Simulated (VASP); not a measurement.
# Hg4Pt (Im-3m) in VASP: a series of runs

Hg4Pt is run at these levels: r2SCAN; tasks: relaxation of cell and atoms, single point.

Program: VASP 6.6.1. These are calculated values, not measurements. Logs are shortened: lines on timing, memory, paths and dates and some standing lists are left out, and cuts for length are marked.

## (1) The cell of the first run

It takes space group Im-3m (No. 229, cubic). Conventional cell: a = 5.935 Å, b = 5.935 Å, c = 5.935 Å, α = 90.00°, β = 90.00°, γ = 90.00°. Hg (site symmetry -3m) has 2 Pt at 2.57 Å and 6 Hg at 2.97 Å within 3.4 Å. Within 3.4 Å of Pt (site symmetry m-3m) lie 8 Hg at 2.57 Å.

## (2) Relaxation of cell and atoms, r2SCAN, target pressure 20 GPa, at which the enthalpy is minimised

Contents of POSCAR:

```
Hg4Pt
1.0
   -2.9674800135      2.9674800135      2.9674800135
    2.9674800135     -2.9674800135      2.9674800135
    2.9674800135      2.9674800135     -2.9674800135
Hg Pt
4 1
Direct
    0.5000000000      0.5000000000      0.5000000000
    0.5000000000      0.0000000000      0.0000000000
    0.0000000000      0.0000000000      0.5000000000
    0.0000000000      0.5000000000      0.0000000000
    0.0000000000      0.0000000000      0.0000000000
```

Contents of INCAR.step1:

```
PREC = Accurate
ENCUT = 600
ISMEAR = 0
SIGMA = 0.1
LREAL = F
LASPH = T
NELM = 100
GGA = PE
ALGO = Normal
EDIFF = 1E-4
LWAVE = T
LCHARG = F
```

Contents of INCAR.step2:

```
PREC = Accurate
ENCUT = 600
EDIFF = 1E-7
ISMEAR = 0
SIGMA = 0.1
LREAL = F
LASPH = T
NELM = 100
ALGO = Normal
ISIF = 3
LWAVE = F
LCHARG = F
METAGGA = R2SCAN
LMIXTAU = T
IBRION = 2
NSW = 70
EDIFFG = -0.008
PSTRESS = 200.0
ISTART = 1
```

Contents of KPOINTS:

```
regular mesh
0
Gamma
  8 8 8
```

Potentials or basis: VASP PAW PBE potentials, release 64 (Hg, Pt).

Run with:

```bash
cat potpaw_PBE.64/Hg/POTCAR potpaw_PBE.64/Pt/POTCAR > POTCAR
cp INCAR.step1 INCAR
mpirun -np 1 vasp_std > vasp.out
cp INCAR.step2 INCAR
mpirun -np 1 vasp_std > vasp.out
```

OUTCAR:

```text
PREC = Accurate
   ENCUT = 600
   EDIFF = 1E-7
   ISMEAR = 0
   LREAL = F
   LASPH = T
   NELM = 100
   ISIF = 3
   METAGGA = R2SCAN
   IBRION = 2
   NSW = 70
   EDIFFG = -0.008
   PSTRESS = 200.0
   ISTART = 1

 ion  position               nearest neighbor table
   1  0.500  0.500  0.500-   5 2.57   5 2.57   4 2.97   2 2.97   2 2.97   4 2.97   3 2.97   3 2.97

   2  0.500  0.000  0.000-   5 2.57   5 2.57   4 2.97   1 2.97   1 2.97   3 2.97   3 2.97   4 2.97

   3  0.000  0.000  0.500-   5 2.57   5 2.57   4 2.97   1 2.97   2 2.97   4 2.97   2 2.97   1 2.97

   4  0.000  0.500  0.000-   5 2.57   5 2.57   3 2.97   1 2.97   2 2.97   3 2.97   1 2.97   2 2.97

   5  0.000  0.000  0.000-   1 2.57   2 2.57   3 2.57   4 2.57   3 2.57   4 2.57   2 2.57   1 2.57

  LATTYP: Found a body centered cubic cell.
 ALAT       =     5.9349600270

  Lattice vectors:

 A1 = (  -2.9674800135,   2.9674800135,   2.9674800135)
 A2 = (   2.9674800135,  -2.9674800135,   2.9674800135)
 A3 = (   2.9674800135,   2.9674800135,  -2.9674800135)

Analysis of symmetry for initial positions (statically):
=====================================================================
 Subroutine PRICEL returns:
 Original cell was already a primitive cell.

 Routine SETGRP: Setting up the symmetry group for a
 body centered cubic supercell.

 Subroutine GETGRP returns: Found 48 space group operations
 (whereof 48 operations were pure point group operations)
 out of a pool of 48 trial point group operations.

The static configuration has the point symmetry O_h .

Analysis of symmetry for dynamics (positions and initial velocities):
=====================================================================
 Subroutine PRICEL returns:
 Original cell was already a primitive cell.

 Routine SETGRP: Setting up the symmetry group for a
 body centered cubic supercell.

 Subroutine GETGRP returns: Found 48 space group operations
 (whereof 48 operations were pure point group operations)
 out of a pool of 48 trial point group operations.

The dynamic configuration has the point symmetry O_h .

 Subroutine INISYM returns: Found 48 space group operations
 (whereof 48 operations are pure point group operations),
 and found     1 'primitive' translations

----------------------------------------------------------------------------------------

                                     Primitive cell

  volume of cell :     104.5258

  direct lattice vectors                    reciprocal lattice vectors
    -2.967480013  2.967480013  2.967480013     0.000000000  0.168493131  0.168493131
     2.967480013 -2.967480013  2.967480013     0.168493131  0.000000000  0.168493131
     2.967480013  2.967480013 -2.967480013     0.168493131  0.168493131  0.000000000

  length of vectors
     5.139826154  5.139826154  5.139826154     0.238285272  0.238285272  0.238285272

  position of ions in fractional coordinates (direct lattice)
     0.500000000  0.500000000  0.500000000
     0.500000000  0.000000000  0.000000000
     0.000000000  0.000000000  0.500000000
     0.000000000  0.500000000  0.000000000
     0.000000000  0.000000000  0.000000000

  ion indices of the primitive-cell ions
   primitive index   ion index
                 1           1
                 2           2
                 3           3
                 4           4
                 5           5

----------------------------------------------------------------------------------------

 KPOINTS: regular mesh

Automatic generation of k-mesh.
 Grid dimensions read from file:
 generate k-points for:    8    8    8

 Generating k-lattice:

  Cartesian coordinates                     Fractional coordinates (reciprocal lattice)
     0.000000000  0.021061641  0.021061641     0.125000000  0.000000000  0.000000000
     0.021061641  0.000000000  0.021061641     0.000000000  0.125000000  0.000000000
     0.021061641  0.021061641  0.000000000     0.000000000  0.000000000  0.125000000

  Length of vectors
     0.029785659  0.029785659  0.029785659

  Shift w.r.t. Gamma in fractional coordinates (k-lattice)
     0.000000000  0.000000000  0.000000000

 Subroutine IBZKPT returns following result:
 ===========================================

 Found     29 irreducible k-points:

 Following reciprocal coordinates:
            Coordinates               Weight
  0.000000  0.000000  0.000000      1.000000
  0.125000  0.000000  0.000000     12.000000
  0.250000  0.000000  0.000000     12.000000
  0.375000  0.000000  0.000000     12.000000
  0.500000  0.000000  0.000000      6.000000
  0.125000  0.125000  0.000000     24.000000
[... 16 lines left out ...]
 -0.250000  0.250000  0.250000      6.000000
 -0.375000  0.375000  0.250000     24.000000
 [... further k-points ...]
   k-points           NKPTS =     29   k-points in BZ     NKDIM =     29   number of bands    NBANDS=     34
   number of dos      NEDOS =    301   number of ions     NIONS =      5
   total plane-waves  NPLWV =  74088
   dimension x,y,z NGX =    42 NGY =   42 NGZ =   42
   dimension x,y,z NGXF=    84 NGYF=   84 NGZF=   84
   ions per type =               4   1
   NGX,Y,Z   is equivalent  to a cutoff of  13.58, 13.58, 13.58 a.u.
   NGXF,Y,Z  is equivalent  to a cutoff of  27.17, 27.17, 27.17 a.u.
 SYSTEM =  unknown system
   PREC   = accura    normal or accurate (medium, high low for compatibility)
   ISTART =      1    job   : 0-new  1-cont  2-samecut
   ICHARG =      0    charge: 1-file 2-atom 10-const
   ISPIN  =      1    spin polarized calculation?
   LNONCOLLINEAR =      F non collinear calculations
   LSORBIT =      F    spin-orbit coupling
   LASPH  =      T    aspherical Exc in radial PAW
   ENCUT  =  600.0 eV  44.10 Ry    6.64 a.u.  10.27 10.27 10.27*2*pi/ulx,y,z
   NELM   =    100;   NELMIN=  2; NELMDL=  0     # of ELM steps
   EDIFF  = 0.1E-06   stopping-criterion for ELM
   LREAL  =      F    real-space projection
   EDIFFG = -.8E-02   stopping-criterion for IOM
   NSW    =     70    number of steps for IOM
   IBRION =      2    ionic relax: 0-MD 1-quasi-New 2-CG
   NFREE  =      1    steps in history (QN), initial steepest desc. (CG)
   ISIF   =      3    stress and relaxation
   ISYM   =      2    0-nonsym 1-usesym 2-fastsym
   POTIM  = 0.5000    time-step for ionic-motion
   TEBEG  =    0.0;   TEEND  =   0.0 temperature during run
   PSTRESS=  200.0 pullay stress
   NELECT =      58.0000    total number of electrons
   NUPDOWN=      -1.0000    fix difference up-down
   EMIN   =  10.00;   EMAX   =-10.00  energy-range for DOS
   EFERMI =   0.00;   METHOD = LEGACY
   ISMEAR =     0;   SIGMA  =   0.10  broadening in eV -4-tet -1-fermi 0-gaus
   EFERMI_NEDOS =   21; number of points for ismear=-14 and -15
   IALGO  =     38    algorithm
   IMIX   =      4    mixing-type and parameters
     AMIX     =   0.40;   BMIX     =  1.00
     AMIX_MAG =   1.60;   BMIX_MAG =  1.00
  volume/ion in A,a.u.               =      20.91       141.07
  Fermi-wavevector in a.u.,A,eV,Ry     =   1.345271  2.542193 24.623189  1.809753
  Thomas-Fermi vector in A             =   2.473197
   LORBIT       =      0    0 simple, 1 ext, 2 COOP (PROOUT), +10 PAW based schemes
   METAGGA = R2SCAN    functional components
   LHFCALC =     F    Hartree Fock is set to
   AEXX    =    0.0000 exact exchange contribution
   IVDW    =     0    specifies the selected vdW correction
   LEPSILON=     F    determine dielectric tensor
   LRPA    =     F    only Hartree local field effects (RPA)
 conjugate gradient relaxation of ions
 non-spin polarized calculation
 Gauss-broadening in eV      SIGMA  =   0.10
  energy-cutoff  :      600.00
  volume of cell :      104.53
 maximum number of plane-waves:      3511
 NGX is ok and might be reduce to    42
   NGX = 21   NGY = 21   NGZ = 21

--------------------------------------- Ionic step        1  -------------------------------------------

 number of electron      58.0000012 magnetization

 Free energy of the ion-electron system (eV)
  ---------------------------------------------------
  ext. energy  EPLUGINS =         0.00000000
  ---------------------------------------------------
  free energy    TOTEN  =      -248.35431541 eV

  energy without entropy =     -248.34917636  energy(sigma->0) =     -248.35174588

------------------------ aborting loop because EDIFF is reached ----------------------------------------

  FORCE on cell =-STRESS in cart. coord.  units (eV):
  Direction    XX          YY          ZZ          XY          YZ          ZX
  --------------------------------------------------------------------------------------
  -------------------------------------------------------------------------------------
  Total       15.1559847     15.1559847     15.1559847     -0.0000000      0.0000000     -0.0000000
  in kB      232.3118385    232.3118385    232.3118385     -0.0000000      0.0000000     -0.0000000
  external PRESSURE =      32.3118385 kB  Pullay stress =     200.0000000 kB
[... 67 lines left out ...]
  enthalpy is  TOTEN    =      -235.2172785835 eV   P V=       13.8604278448

--------------------------------------- Ionic step        3  -------------------------------------------

 number of electron      58.0000012 magnetization

 Free energy of the ion-electron system (eV)
  ---------------------------------------------------
  ext. energy  EPLUGINS =         0.00000000
  ---------------------------------------------------
  free energy    TOTEN  =      -248.60262078 eV

  energy without entropy =     -248.59738405  energy(sigma->0) =     -248.60000242

 E-fermi :   4.3189     XC(G=0): -11.9779

 val. band max:        4.2420921823   @ k =   0.5000   0.5000   0.3750
 cond. band min:       4.3373162653   @ k =  -0.2500   0.2500   0.2500
 fundamental gap:      0.0952240830
 Fermi energy:         4.3189250721

 k-point     1 :       0.0000    0.0000    0.0000
  band No.  band energies     occupation
      1      -6.5979      2.00000
      2      -5.1700      2.00000
      3      -5.1700      2.00000
      4      -5.0640      2.00000
      5      -5.0640      2.00000
      6      -5.0640      2.00000
[... 877 lines left out ...]
     33       8.0984      0.00000
     34       9.1328      0.00000

 [... further k-points ...]
[... 5 lines left out ...]
  --------------------------------------------------------------------------------------
  -------------------------------------------------------------------------------------
  Total       13.2470344     13.2470344     13.2470344      0.0000000     -0.0000000      0.0000000
  in kB      199.5290424    199.5290424    199.5290424      0.0000000     -0.0000000      0.0000000
  external PRESSURE =      -0.4709576 kB  Pullay stress =     200.0000000 kB
[... 20 lines left out ...]
  FREE ENERGIE OF THE ION-ELECTRON SYSTEM (eV)
  ---------------------------------------------------
  free  energy   TOTEN  =      -248.6026207846 eV

  energy  without entropy=     -248.5973840475  energy(sigma->0) =     -248.60000242

  enthalpy is  TOTEN    =      -235.3243187669 eV   P V=       13.2783020177

 reached required accuracy - stopping structural energy minimisation
```

Wall time 35 min (1 thread of Intel Xeon 8259CL, shared host); peak memory 0.36 GiB.

What came out:

- Free energy: -248.6026 eV
- Relaxed volume: 21.27 Å³/atom
- Relaxed cell: a = 5.170 Å, b = 5.170 Å, c = 5.170 Å, α = 109.47°, β = 109.47°, γ = 109.47°
- Space group after relaxing (to 0.1 Å): Im-3m (No. 229)
- Energy change on relaxing (the run minimises the enthalpy): -49.7 meV/atom
- Ionic steps: 3
- Pressure after relaxing: 20.0 GPa
- Band gap on the k mesh: zero (bands 29 and 30 overlap by 0.77 eV)

Step by step:
| step | energy change (eV) | largest force (eV/Å) | pressure (GPa) | volume (Å³) |
| --- | --- | --- | --- | --- |
| 1 | 0.0000 | 0.0000 | 23.23 | 104.53 |
| 2 | -0.7234 | 0.0000 | 12.99 | 111.03 |
| 3 | -0.2483 | 0.0000 | 19.95 | 106.37 |

Final structure:
```xyz
5
Lattice="-2.9848 2.9848 2.9848 2.9848 -2.9848 2.9848 2.9848 2.9848 -2.9848" Properties=species:S:1:pos:R:3 pbc="T T T"
Hg    1.4924    1.4924    1.4924
Hg   -1.4924    1.4924    1.4924
Hg    1.4924    1.4924   -1.4924
Hg    1.4924   -1.4924    1.4924
Pt    0.0000    0.0000    0.0000
```

Caveat: the cell is relaxed towards a set pressure, so the run minimises the enthalpy, not the energy; the PAW data sets were made with another functional, which shifts forces and pressure a little; spin-orbit coupling is left out, which moves the levels of the heavy elements.

(Continued in part 2 of 3.)
